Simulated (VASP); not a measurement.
# NiPtF6 (R-3) in VASP: single point with PBEsol

Aim: the single point of NiPtF6 with PBEsol.

Program: VASP 6.6.1. These are calculated values, not measurements. Logs are shortened: lines on timing, memory, paths and dates and some standing lists are left out, and cuts for length are marked.

### 1 The cell of the first run

It takes space group R-3 (No. 148, trigonal). The conventional cell has a = 4.904 Å, b = 4.904 Å, c = 13.608 Å, α = 90.00°, β = 90.00°, γ = 120.00°. Within 2.6 Å of Ni (site symmetry -3) lie 6 F at 1.95 Å. F (site symmetry 1) has 1 Pt at 1.89 Å and 1 Ni at 1.95 Å within 2.5 Å. Pt (site symmetry -3) has 6 F at 1.89 Å within 2.5 Å.

### 2 Single point, PBEsol, collinear spin, ferromagnetic start

Input file INCAR:

```
  PREC = Accurate
  ENCUT = 520
  EDIFF = 1E-6
  ISMEAR = -1
  SIGMA = 0.1
  LREAL = F
  LASPH = T
  NELM = 150
  ALGO = Normal
  ISIF = 2
  LWAVE = F
  LCHARG = F
  ISPIN = 2
  MAGMOM = 1.7 0 0 0 0 0 0 0
  LORBIT = 11
  LMAXMIX = 4
  GGA = PS
  NBANDS = 45
```

Input file KPOINTS:

```
regular mesh
0
Gamma
  5 5 5
```

Input file POSCAR:

```
NiPtF6
1.0
    2.4520407300      1.4156879500      4.5360266600
   -2.4520407300      1.4156879500      4.5360266600
    0.0000000000     -2.8313759100      4.5360266600
Ni F Pt
1 6 1
Direct
    0.5000000000      0.5000000000      0.5000000000
    0.2420000000      0.6270000000      0.8820000000
    0.8820000000      0.2420000000      0.6270000000
    0.6270000000      0.8820000000      0.2420000000
    0.7580000000      0.3730000000      0.1180000000
    0.1180000000      0.7580000000      0.3730000000
    0.3730000000      0.1180000000      0.7580000000
    0.0000000000      0.0000000000      0.0000000000
```

Potentials or basis: VASP PAW PBE potentials, release 64 (Ni, F, Pt).

Command:

```console
$ cat potpaw_PBE.64/Ni/POTCAR potpaw_PBE.64/F/POTCAR potpaw_PBE.64/Pt/POTCAR > POTCAR
$ mpirun -np 1 vasp_std > vasp.out
```

OUTCAR:

```text
PREC = Accurate
   ENCUT = 520
   EDIFF = 1E-6
   ISMEAR = -1
   LREAL = F
   LASPH = T
   NELM = 150
   ISIF = 2
   ISPIN = 2
   LORBIT = 11
   GGA = PS

 ion  position               nearest neighbor table
   1  0.500  0.500  0.500-   3 1.95   6 1.95   5 1.95   2 1.95   4 1.95   7 1.95
   2  0.242  0.627  0.882-   8 1.89   1 1.95
   3  0.882  0.242  0.627-   8 1.89   1 1.95
   4  0.627  0.882  0.242-   8 1.89   1 1.95
   5  0.758  0.373  0.118-   8 1.89   1 1.95
   6  0.118  0.758  0.373-   8 1.89   1 1.95
   7  0.373  0.118  0.758-   8 1.89   1 1.95
   8  0.000  0.000  0.000-   2 1.89   5 1.89   3 1.89   6 1.89   4 1.89   7 1.89

  LATTYP: Found a trigonal (rhomboedric) cell.
 ALAT       =     5.3471687811
 COS(alpha) =     0.5794300933

  Lattice vectors:

 A1 = (   2.4520407300,   1.4156879500,   4.5360266600)
 A2 = (  -2.4520407300,   1.4156879500,   4.5360266600)
 A3 = (   0.0000000000,  -2.8313759100,   4.5360266600)

Analysis of symmetry for initial positions (statically):
=====================================================================
 Subroutine PRICEL returns:
 Original cell was already a primitive cell.

 Routine SETGRP: Setting up the symmetry group for a
 trigonal (rhombohedral) supercell.

 Subroutine GETGRP returns: Found  6 space group operations
 (whereof  6 operations were pure point group operations)
 out of a pool of 12 trial point group operations.

The static configuration has the point symmetry S_6 .

Analysis of symmetry for dynamics (positions and initial velocities):
=====================================================================
 Subroutine PRICEL returns:
 Original cell was already a primitive cell.

 Routine SETGRP: Setting up the symmetry group for a
 trigonal (rhombohedral) supercell.

 Subroutine GETGRP returns: Found  6 space group operations
 (whereof  6 operations were pure point group operations)
 out of a pool of 12 trial point group operations.

The dynamic configuration has the point symmetry S_6 .

Analysis of structural, dynamic, and magnetic symmetry:
=====================================================================
 Subroutine PRICEL returns:
 Original cell was already a primitive cell.

 Routine SETGRP: Setting up the symmetry group for a
 trigonal (rhombohedral) supercell.

 Subroutine GETGRP returns: Found  6 space group operations
 (whereof  6 operations were pure point group operations)
 out of a pool of 12 trial point group operations.

The overall configuration has the point symmetry S_6 .

 Subroutine INISYM returns: Found  6 space group operations
 (whereof  6 operations are pure point group operations),
 and found     1 'primitive' translations

----------------------------------------------------------------------------------------

                                     Primitive cell

  volume of cell :      94.4761

  direct lattice vectors                    reciprocal lattice vectors
     2.452040730  1.415687950  4.536026660     0.203911784  0.117728392  0.073485753
    -2.452040730  1.415687950  4.536026660    -0.203911784  0.117728392  0.073485753
     0.000000000 -2.831375910  4.536026660     0.000000000 -0.235456784  0.073485753

  length of vectors
     5.347168781  5.347168781  5.347170037     0.246657953  0.246657953  0.246657765

  position of ions in fractional coordinates (direct lattice)
     0.500000000  0.500000000  0.500000000
     0.242000000  0.627000000  0.882000000
     0.882000000  0.242000000  0.627000000
     0.627000000  0.882000000  0.242000000
     0.758000000  0.373000000  0.118000000
     0.118000000  0.758000000  0.373000000
     0.373000000  0.118000000  0.758000000
     0.000000000  0.000000000  0.000000000

  ion indices of the primitive-cell ions
   primitive index   ion index
                 1           1
                 2           2
                 3           3
                 4           4
                 5           5
                 6           6
                 7           7
                 8           8
[... 51 lines left out ...]
 -0.400000  0.400000  0.400000      6.000000
   k-points           NKPTS =     23   k-points in BZ     NKDIM =     23   number of bands    NBANDS=     45
   number of dos      NEDOS =    301   number of ions     NIONS =      8
   total plane-waves  NPLWV =  64000
   dimension x,y,z NGX =    40 NGY =   40 NGZ =   40
   dimension x,y,z NGXF=    80 NGYF=   80 NGZF=   80
   ions per type =               1   6   1
   NGX,Y,Z   is equivalent  to a cutoff of  12.44, 12.44, 12.44 a.u.
   NGXF,Y,Z  is equivalent  to a cutoff of  24.87, 24.87, 24.87 a.u.
 SYSTEM =  unknown system
   PREC   = accura    normal or accurate (medium, high low for compatibility)
   ISTART =      0    job   : 0-new  1-cont  2-samecut
   ICHARG =      2    charge: 1-file 2-atom 10-const
   ISPIN  =      2    spin polarized calculation?
   LNONCOLLINEAR =      F non collinear calculations
   LSORBIT =      F    spin-orbit coupling
   LASPH  =      T    aspherical Exc in radial PAW
   ENCUT  =  520.0 eV  38.22 Ry    6.18 a.u.   9.94  9.94  9.94*2*pi/ulx,y,z
   NELM   =    150;   NELMIN=  2; NELMDL= -5     # of ELM steps
   EDIFF  = 0.1E-05   stopping-criterion for ELM
   LREAL  =      F    real-space projection
   EDIFFG = 0.1E-04   stopping-criterion for IOM
   NSW    =      0    number of steps for IOM
   IBRION =     -1    ionic relax: 0-MD 1-quasi-New 2-CG
   NFREE  =      0    steps in history (QN), initial steepest desc. (CG)
   ISIF   =      2    stress and relaxation
   ISYM   =      2    0-nonsym 1-usesym 2-fastsym
   POTIM  = 0.5000    time-step for ionic-motion
   TEBEG  =    0.0;   TEEND  =   0.0 temperature during run
   PSTRESS=    0.0 pullay stress
   NELECT =      62.0000    total number of electrons
   NUPDOWN=      -1.0000    fix difference up-down
   EMIN   =  10.00;   EMAX   =-10.00  energy-range for DOS
   EFERMI =   0.00;   METHOD = LEGACY
   ISMEAR =    -1;   SIGMA  =   0.10  broadening in eV -4-tet -1-fermi 0-gaus
   EFERMI_NEDOS =   21; number of points for ismear=-14 and -15
   IALGO  =     38    algorithm
   IMIX   =      4    mixing-type and parameters
     AMIX     =   0.40;   BMIX     =  1.00
     AMIX_MAG =   1.60;   BMIX_MAG =  1.00
  volume/ion in A,a.u.               =      11.81        79.69
  Fermi-wavevector in a.u.,A,eV,Ry     =   1.422650  2.688418 27.537277  2.023933
  Thomas-Fermi vector in A             =   2.543331
   LORBIT       =     11    0 simple, 1 ext, 2 COOP (PROOUT), +10 PAW based schemes
   GGA     = PS    functional components
   LHFCALC =     F    Hartree Fock is set to
   AEXX    =    0.0000 exact exchange contribution
   IVDW    =     0    specifies the selected vdW correction
   LEPSILON=     F    determine dielectric tensor
   LRPA    =     F    only Hartree local field effects (RPA)
 spin polarized calculation
  energy-cutoff  :      520.00
  volume of cell :       94.48
 maximum number of plane-waves:      2565
   NGX = 19   NGY = 19   NGZ = 19

 number of electron      61.9999990 magnetization       1.9998107

 Free energy of the ion-electron system (eV)
  ---------------------------------------------------
  ext. energy  EPLUGINS =         0.00000000
  ---------------------------------------------------
  free energy    TOTEN  =       -36.13768448 eV

  energy without entropy =      -36.13364262  energy(sigma->0) =      -36.13566355

 E-fermi :   2.4172     XC(G=0): -10.3369

 val. band max:        1.9718530206   @ k =   0.0000   0.0000   0.0000
 cond. band min:       2.9033507933   @ k =   0.4000   0.4000  -0.0000
 fundamental gap:      0.9314977727
 Fermi energy:         2.4172123296

 spin component 1

 k-point     1 :       0.0000    0.0000    0.0000
  band No.  band energies     occupation
      1     -22.1989      1.00000
      2     -21.4543      1.00000
      3     -21.4543      1.00000
      4     -21.2251      1.00000
      5     -21.0941      1.00000
      6     -21.0940      1.00000
[... 1047 lines left out ...]
     42      15.8599      0.00000
     43      15.9795      0.00000
 Fermi energy:         2.4172123296

 spin component 2

 k-point     1 :       0.0000    0.0000    0.0000
  band No.  band energies     occupation
      1     -22.1101      1.00000
      2     -21.3582      1.00000
      3     -21.3582      1.00000
      4     -21.1316      1.00000
      5     -20.9999      1.00000
      6     -20.9999      1.00000
[... 1047 lines left out ...]
     42      15.9418      0.00000
     43      16.0119      0.00000
 [bands above 43 left out]

------------------------ aborting loop because EDIFF is reached ----------------------------------------

  FORCE on cell =-STRESS in cart. coord.  units (eV):
  Direction    XX          YY          ZZ          XY          YZ          ZX
  --------------------------------------------------------------------------------------
  -------------------------------------------------------------------------------------
  Total        7.4847796      7.4847963      7.0494400      0.0004016     -0.0000000      0.0000000
  in kB      126.9309508    126.9312337    119.5482265      0.0068105     -0.0000001      0.0000000
  external PRESSURE =     124.4701370 kB  Pullay stress =       0.0000000 kB

 VOLUME and BASIS-vectors are now :
 -----------------------------------------------------------------------------
  energy-cutoff  :      520.00
  volume of cell :       94.48
      direct lattice vectors                 reciprocal lattice vectors
     2.452040730  1.415687950  4.536026660     0.203911784  0.117728392  0.073485753
    -2.452040730  1.415687950  4.536026660    -0.203911784  0.117728392  0.073485753
     0.000000000 -2.831375910  4.536026660     0.000000000 -0.235456784  0.073485753

 POSITION                                       TOTAL-FORCE (eV/Angst)
 -----------------------------------------------------------------------------------
      0.00000     -0.00000      6.80404         0.000000     -0.000000     -0.000000
     -0.94404     -1.26704      7.94258         1.339230     -0.140477     -0.822909
      1.56931     -0.18404      7.94258        -0.547958      1.230047     -0.822909
     -0.62527      1.45108      7.94258        -0.791272     -1.089570     -0.822909
      0.94404      1.26704      5.66550        -1.339230      0.140477      0.822909
     -1.56931      0.18404      5.66550         0.547958     -1.230047      0.822909
      0.62527     -1.45108      5.66550         0.791272      1.089570      0.822909
      0.00000      0.00000      0.00000         0.000000     -0.000000     -0.000000
 -----------------------------------------------------------------------------------
    total drift:                                0.000000     -0.000000      0.000000

  FREE ENERGIE OF THE ION-ELECTRON SYSTEM (eV)
  ---------------------------------------------------
  free  energy   TOTEN  =       -36.1376844849 eV

  energy  without entropy=      -36.1336426223  energy(sigma->0) =      -36.13566355

 total charge

# of ion       s       p       d       tot
------------------------------------------
    1        0.309   0.431   8.192   8.932
    2        1.736   4.344   0.000   6.080
    3        1.736   4.344   0.000   6.080
    4        1.736   4.344   0.000   6.080
    5        1.736   4.344   0.000   6.080
    6        1.736   4.344   0.000   6.080
    7        1.736   4.344   0.000   6.080
    8        0.634   0.944   7.946   9.524
--------------------------------------------------
tot         11.362  27.439  16.138  54.939

 magnetization (x)

# of ion       s       p       d       tot
------------------------------------------
    1        0.001   0.001   1.601   1.603
    2        0.004   0.042   0.000   0.046
    3        0.004   0.042   0.000   0.046
    4        0.004   0.042   0.000   0.046
    5        0.004   0.042   0.000   0.046
    6        0.004   0.042   0.000   0.046
    7        0.004   0.042   0.000   0.046
    8        0.005   0.008   0.077   0.090
--------------------------------------------------
tot          0.029   0.262   1.678   1.968
```

It took 3.9 min on 1 thread of AMD EPYC 7R43 (Zen 3), shared host; peak memory 0.34 GiB.

Results:

```yaml
Free_energy: -36.1377 eV
Pressure: 12.4 GPa
Largest_force: 1.578 eV/Å
Band_gap_on_the_k_mesh: 0.93 eV (least direct gap 0.99 eV)
Net_moment: 2.00 μB per cell
Site_moments: Ni +1.60; F +0.05; Pt +0.09 μB
Valence_electrons_inside_the_program's_atomic_spheres: Ni 8.93; F 6.08; Pt 9.52
```

Forces in eV/Å, atoms in the order of the input:
```
Ni   0.000  0.000  0.000
F    1.339 -0.140 -0.823
F   -0.548  1.230 -0.823
F   -0.791 -1.090 -0.823
F   -1.339  0.140  0.823
F    0.548 -1.230  0.823
F    0.791  1.090  0.823
Pt   0.000  0.000  0.000
```

Stress tensor (GPa, compression positive):
```
12.69  0.00  0.00
 0.00 12.69  0.00
 0.00  0.00 11.95
```

Caveat: the cell stands under pressure; the PAW data sets were made with another functional, which shifts forces and pressure a little; spin-orbit coupling is left out, which moves the levels of the heavy elements; an odd mesh through Γ misses points on the zone boundary, where band edges can lie; a cell with one magnetic atom can't hold antiferromagnetic order, which such compounds often take.
